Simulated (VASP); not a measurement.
ScCrC2, 8 atoms in the cell. The structure is hexagonal, space group P6_3/mmc (No. 194). Conventional cell: a = 3.246 Å, b = 3.246 Å, c = 9.011 Å, α = 90.00°, β = 90.00°, γ = 120.00°. Sc (site symmetry -3m) is surrounded by 6 C at 2.40 Å. Around Cr (site symmetry -6m2) lie 6 C at 2.02 Å. Around C (site symmetry 3m) lie 1 C at 1.52 Å. The cell comes from a database or a generator and needn't be the stable form of this composition.

| Quantity | Value |
| --- | --- |
| Program | VASP 6.6.1 |
| Task | single point |
| Functional | PBE |
| Potentials or basis | VASP PAW PBE potentials, release 64 (Sc_sv, Cr_pv, C) |
| Cutoff | 520 eV |
| k mesh | 6 × 6 × 2 |
| Occupations | gaussian, width 0.1 eV |
| Spin | no spin polarisation |
| Dipole correction | no |
| Further INCAR settings | ALGO = Normal; EDIFF = 1e-07; NBANDS = 41 |

Potentials or basis: VASP PAW PBE potentials, release 64 (Sc_sv, Cr_pv, C).

Launch:

```sh
$ cat potpaw_PBE.64/Sc_sv/POTCAR potpaw_PBE.64/Cr_pv/POTCAR potpaw_PBE.64/C/POTCAR > POTCAR
$ mpirun -np 1 vasp_std > vasp.out
```

Hardware: 1 thread of Intel(R) Xeon(R) Platinum 8488C (Sapphire Rapids), with other jobs on the host.

Q: Estimate the wall time of this run.

A: Run time: 66 s on 1 thread of Intel(R) Xeon(R) Platinum 8488C (Sapphire Rapids), on a shared host, peak memory 0.2 GiB. Counts: scf iterations 20, k points 14.
